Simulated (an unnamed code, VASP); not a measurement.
# Cross-check of Cr (Chromium) between VASP and the unnamed code

Wanted: the spread between two codes on one cell, functional and k mesh.

Main program and level: unnamed code; plane waves, with VASP 6.6.1 beside it; single point at PBE.

## (1) The starting structure

The structure is cubic, space group Im-3m (No. 229). Conventional cell: a = 2.884 Å, b = 2.884 Å, c = 2.884 Å, α = 90.00°, β = 90.00°, γ = 90.00°. Nearest to Cr lie 8 Cr at 2.50 Å.

## (2) VASP: single point, PBE

With cell and atoms fixed, the geometry can't cause a difference; cores, projectors, grids and the points listed under the comparison can.

Lines of VASP's logs that name or quote its potential files are left out.

Input file INCAR:

```
SYSTEM = Cr
PREC = Accurate
ENCUT = 400
EDIFF = 1E-05
NELM = 100
ISMEAR = 0
SIGMA = 0.05
LREAL = .FALSE.
ALGO = Normal
GGA = PE
NBANDS = 145
ISPIN = 2
MAGMOM = 3 3 3 3 3 3 3 3 3 3 3 3 3 3 3
LASPH = .TRUE.
LMAXMIX = 4
LWAVE = .FALSE.
LCHARG = .FALSE.
KPAR = 4
NCORE = 2
ICORELEVEL = 1
```

Input file POSCAR:

```
Cr
1.0
   -4.3258500000     -4.3258500000      1.4419500000
   -4.3258500000      4.3258500000     -1.4419500000
    4.3258500000     -1.4419500000     -4.3258500000
Cr Cr
1 14
Direct
    0.9333333333      0.5333333333      0.8000000000
    0.8666666667      0.0666666667      0.6000000000
    0.6000000000      0.2000000000      0.8000000000
    0.8000000000      0.6000000000      0.4000000000
    0.5333333333      0.7333333333      0.6000000000
    0.2666666667      0.8666666667      0.8000000000
    0.7333333333      0.1333333333      0.2000000000
    0.4666666667      0.2666666667      0.4000000000
    0.2000000000      0.4000000000      0.6000000000
    0.6666666667      0.6666666667      0.0000000000
    0.4000000000      0.8000000000      0.2000000000
    0.1333333333      0.9333333333      0.4000000000
    0.3333333333      0.3333333333      0.0000000000
    0.0666666667      0.4666666667      0.2000000000
    0.0000000000      0.0000000000      0.0000000000
```

Input file KPOINTS:

```
Automatic mesh
0
Gamma
3 3 4
0 0 0
```

The projector-augmented-wave data sets are Cr_pv and Cr_pv (PBE family, release 64).

Started as:

```sh
$ mpirun -np 8 vasp_std
```

Numbers of over 12 decimals in the logs are rounded to 6 here.

Output:

```text
[banner, memory and clock lines left out]
running    8 mpi-ranks, on    1 nodes
 distrk:  each k-point on    2 cores,    4 groups
 distr:  one band on    2 cores,    1 groups

 POSCAR found type information on POSCAR CrCr
 POSCAR found :  2 types and      15 ions
 LDA part: xc-table for (Slater+PW92), standard interpolation
|                                                                             |
|           W    W    AA    RRRRR   N    N  II  N    N   GGGG   !!!           |
|           W    W   A  A   R    R  NN   N  II  NN   N  G    G  !!!           |
|           W    W  A    A  R    R  N N  N  II  N N  N  G       !!!           |
|           W WW W  AAAAAA  RRRRR   N  N N  II  N  N N  G  GGG   !            |
|           WW  WW  A    A  R   R   N   NN  II  N   NN  G    G                |
|           W    W  A    A  R    R  N    N  II  N    N   GGGG   !!!           |
|                                                                             |
|     Your reciprocal lattice and k-lattice belong to different lattice       |
|     classes:                                                                |
|                                                                             |
|        The reciprocal lattice is body-centered tetragonal,                  |
|        whereas your k-lattice is base-centered monoclinic.                  |
|                                                                             |
|     Results are often still useful ...                                      |
|                                                                             |

 POSCAR, INCAR and KPOINTS ok, starting setup
 FFT: planning ... GRIDC
 FFT: planning ... GRID_SOFT
 FFT: planning ... GRID
 WAVECAR not read
 entering main loop
       N       E                     dE             d eps       ncg     rms          rms(c)
DAV:   1     0.241609912719E+04    0.24161E+04   -0.79365E+04 10552   0.132E+03
DAV:   2     0.339693857060E+02   -0.23821E+04   -0.22357E+04 10440   0.455E+02
DAV:   3    -0.141340041231E+03   -0.17531E+03   -0.15781E+03 10680   0.143E+02
DAV:   4    -0.145992380385E+03   -0.46523E+01   -0.46231E+01 11272   0.241E+01
DAV:   5    -0.146192040255E+03   -0.19966E+00   -0.19947E+00 15760   0.357E+00    0.696E+01
DAV:   6    -0.138265394951E+03    0.79266E+01   -0.10608E+02 11288   0.424E+01    0.186E+01
DAV:   7    -0.142328115627E+03   -0.40627E+01   -0.10090E+01 11331   0.880E+00    0.114E+01
DAV:   8    -0.142534361208E+03   -0.20625E+00   -0.33522E-01 11940   0.180E+00    0.381E+00
DAV:   9    -0.142553489235E+03   -0.19128E-01   -0.16456E-01 12265   0.275E+00    0.278E+00
DAV:  10    -0.142527803161E+03    0.25686E-01   -0.12108E-01 12399   0.365E+00    0.181E+00
DAV:  11    -0.142515320628E+03    0.12483E-01   -0.30212E-02 12525   0.156E+00    0.791E-01
DAV:  12    -0.142514412572E+03    0.90806E-03   -0.11109E-02 13300   0.113E+00    0.572E-01
DAV:  13    -0.142513833243E+03    0.57933E-03   -0.33898E-03 12861   0.553E-01    0.221E-01
DAV:  14    -0.142513717831E+03    0.11541E-03   -0.76039E-04 14244   0.245E-01    0.139E-01
DAV:  15    -0.142513747121E+03   -0.29290E-04   -0.20197E-04 12208   0.916E-02    0.584E-02
DAV:  16    -0.142513715849E+03    0.31273E-04   -0.24348E-05  8510   0.231E-02    0.211E-02
DAV:  17    -0.142513720655E+03   -0.48064E-05   -0.38688E-06  6969   0.878E-03
   1 F= -.14251372E+03 E0= -.14250164E+03  d E =-.241630E-01  mag=     0.0049
```

OUTCAR, selected parts (step 2):

```text
ion  position               nearest neighbor table
   1  0.933  0.533  0.800-  10 2.50   8 2.50   2 2.50  14 2.50   4 2.50  15 2.50  11 2.50   9 2.50
                             3 2.88   7 2.88   5 2.88  12 2.88  13 2.88   6 2.88
   2  0.867  0.067  0.600-  13 2.50   7 2.50   1 2.50  12 2.50   3 2.50   4 2.50  15 2.50  11 2.50
                             9 2.88   8 2.88   6 2.88  14 2.88  10 2.88   5 2.88
   3  0.600  0.200  0.800-   2 2.50   8 2.50  10 2.50   5 2.50  12 2.50  14 2.50  13 2.50   7 2.50
                             1 2.88   6 2.88   9 2.88  11 2.88  15 2.88   4 2.88
   4  0.800  0.600  0.400-   6 2.50   2 2.50   5 2.50   1 2.50  10 2.50  13 2.50   7 2.50  14 2.50
                             8 2.88  12 2.88  11 2.88  15 2.88   3 2.88   9 2.88
   5  0.533  0.733  0.600-  10 2.50   6 2.50  14 2.50   8 2.50  11 2.50  15 2.50   4 2.50   3 2.50
                             9 2.88  12 2.88   7 2.88   1 2.88  13 2.88   2 2.88
   6  0.267  0.867  0.800-  13 2.50  12 2.50   5 2.50   7 2.50   4 2.50  15 2.50   9 2.50  11 2.50
                             3 2.88  14 2.88   8 2.88   2 2.88  10 2.88   1 2.88
   7  0.733  0.133  0.200-  10 2.50   8 2.50   2 2.50   6 2.50   9 2.50  15 2.50   4 2.50   3 2.50
                            11 2.88   1 2.88  12 2.88   5 2.88  13 2.88  14 2.88
   8  0.467  0.267  0.400-  13 2.50   7 2.50   1 2.50   5 2.50   3 2.50  15 2.50   9 2.50  11 2.50
                             4 2.88   2 2.88  14 2.88   6 2.88  10 2.88  12 2.88
   9  0.200  0.400  0.600-   7 2.50   8 2.50  12 2.50  14 2.50  13 2.50  10 2.50   1 2.50   6 2.50
                             5 2.88   2 2.88   3 2.88  15 2.88  11 2.88   4 2.88
  10  0.667  0.667  0.000-   1 2.50   5 2.50   7 2.50  12 2.50   3 2.50   9 2.50   4 2.50  11 2.50
                            15 2.88   6 2.88  14 2.88   2 2.88   8 2.88  13 2.88
  11  0.400  0.800  0.200-   5 2.50  12 2.50  13 2.50   8 2.50   2 2.50   1 2.50  10 2.50   6 2.50
                            14 2.88   7 2.88   4 2.88   3 2.88  15 2.88   9 2.88
  12  0.133  0.933  0.400-  10 2.50   6 2.50  14 2.50   2 2.50  11 2.50   9 2.50  15 2.50   3 2.50
                             4 2.88   5 2.88   7 2.88   1 2.88  13 2.88   8 2.88
  13  0.333  0.333  0.000-   2 2.50   6 2.50   8 2.50  14 2.50  11 2.50   4 2.50   9 2.50   3 2.50
                            15 2.88   7 2.88   5 2.88   1 2.88  12 2.88  10 2.88
  14  0.067  0.467  0.200-  13 2.50  12 2.50   5 2.50   1 2.50   9 2.50  15 2.50   3 2.50   4 2.50
                            11 2.88   6 2.88   8 2.88   2 2.88  10 2.88   7 2.88
  15  0.000  0.000  0.000-   5 2.50   8 2.50   1 2.50   6 2.50   7 2.50   2 2.50  12 2.50  14 2.50
                            13 2.88  10 2.88   9 2.88   4 2.88   3 2.88  11 2.88

  LATTYP: Found a body centered tetragonal cell.
 ALAT       =     6.4485964403
 C/A-ratio  =     1.3416407865

 Subroutine GETGRP returns: Found  8 space group operations
 (whereof  1 operations were pure point group operations)

The static configuration has the point symmetry C_1 .
 The point group associated with its full space group is C_4h.

 Found     18 irreducible k-points:

   k-points           NKPTS =     18   k-points in BZ     NKDIM =     18   number of bands    NBANDS=    145

   dimension x,y,z NGX =    42 NGY =   42 NGZ =   42
   dimension x,y,z NGXF=    84 NGYF=   84 NGZF=   84

   ENCUT  =  400.0 eV  29.40 Ry    5.42 a.u.  10.25 10.25 10.25*2*pi/ulx,y,z

   NELECT =     180.0000    total number of electrons

 k-points in reciprocal lattice and weights: Automatic mesh
   0.00000000  0.00000000  0.00000000       0.028
   0.33333333 -0.00000000  0.00000000       0.111
   0.33333333  0.33333333  0.00000000       0.056
  -0.33333333  0.33333333  0.00000000       0.056
   0.00000000  0.00000000  0.25000000       0.056
   0.33333333  0.00000000  0.25000000       0.056
  -0.33333333  0.00000000  0.25000000       0.056
   0.00000000  0.33333333  0.25000000       0.056
   0.33333333  0.33333333  0.25000000       0.056
[...]
0.33333333  0.33333333  0.50000000       0.056
  -0.33333333  0.33333333  0.50000000       0.056

 the core state eigenenergies are
   1-  1s  -5868.3111  2s   -655.6986  2p   -549.1762  3s    -61.3214
   2-  1s  -5868.3111  2s   -655.6986  2p   -549.1762  3s    -61.3214
   3-  1s  -5868.3112  2s   -655.6987  2p   -549.1763  3s    -61.3214
   4-  1s  -5868.3111  2s   -655.6986  2p   -549.1762  3s    -61.3214
   5-  1s  -5868.3108  2s   -655.6984  2p   -549.1759  3s    -61.3213
   6-  1s  -5868.3112  2s   -655.6987  2p   -549.1763  3s    -61.3214
   7-  1s  -5868.3108  2s   -655.6984  2p   -549.1759  3s    -61.3213
   8-  1s  -5868.3111  2s   -655.6986  2p   -549.1762  3s    -61.3214
   9-  1s  -5868.3111  2s   -655.6986  2p   -549.1762  3s    -61.3214
  10-  1s  -5868.3111  2s   -655.6986  2p   -549.1762  3s    -61.3214
  11-  1s  -5868.3111  2s   -655.6986  2p   -549.1762  3s    -61.3214
  12-  1s  -5868.3108  2s   -655.6984  2p   -549.1759  3s    -61.3213
  13-  1s  -5868.3108  2s   -655.6984  2p   -549.1759  3s    -61.3213
  14-  1s  -5868.3111  2s   -655.6986  2p   -549.1762  3s    -61.3214
  15-  1s  -5868.3111  2s   -655.6986  2p   -549.1762  3s    -61.3214

 E-fermi :  10.5010

 spin component 1
 k-point     1 :       0.0000    0.0000    0.0000
  band No.  band energies     occupation
    ...
     85       9.4393      1.00000
     86       9.4393      1.00000
     87       9.5836      1.00000
     88       9.5836      1.00000
     89       9.5843      1.00000
     90      10.7028      0.00000
     91      10.7028      0.00000
     92      10.7029      0.00000
     93      10.7029      0.00000
     94      10.9410      0.00000
    ...

 k-point     2 :       0.3333   -0.0000    0.0000
  band No.  band energies     occupation
    ...
     86       9.6043      1.00000
     87       9.6577      1.00000
     88      10.0633      1.00000
     89      10.1173      1.00000
     90      10.4610      0.87122
     91      10.5814      0.01149
     92      10.6658      0.00000
     93      10.8881      0.00000
     94      10.9215      0.00000
     95      11.0733      0.00000
    ...

 k-point     3 :       0.3333    0.3333    0.0000
  band No.  band energies     occupation
    ...
     85       9.5674      1.00000
     86       9.5698      1.00000
     87       9.6434      1.00000
     88      10.0137      1.00000
     89      10.2212      1.00000
     90      10.5181      0.31408
     91      10.7220      0.00000
     92      10.7713      0.00000
     93      10.8159      0.00000
     94      10.8244      0.00000
    ...

 k-point     4 :      -0.3333    0.3333    0.0000
  band No.  band energies     occupation
    ...
     87       9.5995      1.00000
     88      10.0367      1.00000
     89      10.2153      1.00000
     90      10.3608      0.99996
     91      10.4728      0.78707
     92      10.8925      0.00000
     93      10.9024      0.00000
     94      10.9024      0.00000
     95      10.9412      0.00000
     96      10.9417      0.00000
    ...

 k-point     5 :       0.0000    0.0000    0.2500
  band No.  band energies     occupation
    ...
     86       9.7590      1.00000
     87       9.8421      1.00000
     88       9.9798      1.00000
     89       9.9982      1.00000
     90       9.9982      1.00000
     91      10.5391      0.14089
     92      10.6937      0.00000
     93      10.8089      0.00000
     94      10.8164      0.00000
     95      10.8974      0.00000
    ...

 k-point     6 :       0.3333    0.0000    0.2500
  band No.  band energies     occupation
    ...
     86       9.3851      1.00000
     87       9.5301      1.00000
     88      10.0433      1.00000
     89      10.1677      1.00000
     90      10.3702      0.99989
     91      10.7368      0.00000
     92      10.8437      0.00000
     93      10.9105      0.00000
     94      10.9398      0.00000
     95      10.9809      0.00000
    ...

  Total      -12.3534900    -12.3214808    -12.3214808      0.0000000      0.0000002      0.0000000
  in kB     -110.0267780   -109.7416875   -109.7416875      0.0000000      0.0000016      0.0000000
  external PRESSURE =    -109.8367177 kB  Pullay stress =       0.0000000 kB

  energy-cutoff  :      400.00
  volume of cell :      179.89
      direct lattice vectors                 reciprocal lattice vectors
    -4.325850000 -4.325850000  1.441950000    -0.115584220 -0.138701065 -0.069350532
    -4.325850000  4.325850000 -1.441950000    -0.115584220  0.069350532 -0.138701065
     4.325850000 -1.441950000 -4.325850000     0.000000000 -0.069350532 -0.208051597

 POSITION                                       TOTAL-FORCE (eV/Angst)
 -----------------------------------------------------------------------------------
     -2.88390     -2.88390     -2.88390        -0.000000      0.000000     -0.000000
     -1.44195     -4.32585     -1.44195        -0.000028     -0.000065      0.000092
     -0.00000     -2.88390     -2.88390        -0.000086      0.000000     -0.000000
     -4.32585     -1.44195     -1.44195         0.000028      0.000092      0.000065
     -2.88390      0.00000     -2.88390        -0.000000     -0.000146      0.000152
     -1.44195      1.44195     -4.32585         0.000086      0.000000     -0.000000
     -2.88390     -2.88390     -0.00000         0.000000     -0.000152     -0.000146
     -1.44195     -1.44195     -1.44195        -0.000028      0.000092      0.000065
      0.00000     -0.00000     -2.88390         0.000028     -0.000065      0.000092
     -5.76780      0.00000      0.00000        -0.000028      0.000065     -0.000092
     -4.32585      1.44195     -1.44195         0.000028     -0.000092     -0.000065
     -2.88390      2.88390     -2.88390        -0.000000      0.000152      0.000146
     -2.88390      0.00000      0.00000         0.000000      0.000146     -0.000152
     -1.44195      1.44195     -1.44195        -0.000028     -0.000092     -0.000065
      0.00000      0.00000      0.00000         0.000028      0.000065     -0.000092
 -----------------------------------------------------------------------------------
    total drift:                                0.000003      0.000000      0.000000

  FREE ENERGIE OF THE ION-ELECTRON SYSTEM (eV)
  ---------------------------------------------------
  free  energy   TOTEN  =      -142.5137206550 eV

  energy  without entropy=     -142.4895576544  energy(sigma->0) =     -142.50163915

[... 6 further parts left out ...]
```

The magnetic state follows from one typed start and may not be the lowest. The k-mesh is coarse for a metal. These are scalar-relativistic Kohn-Sham levels of the ground state, with no core hole, so they are not binding energies.

[end of part 1 of 2]

[Lines on the potential files, build, host, timing and source positions are cut from VASP's logs without a mark.]

[Logs are printed without paths, hosts, clocks, repeated set-up lines and the standing remarks that a program may print on its own settings, such as how far it seeks lower states.]

[Hosts, paths, dates, database ids (printed as entryN), source tags and the programs' standing remarks are cut or masked in the printed files.]
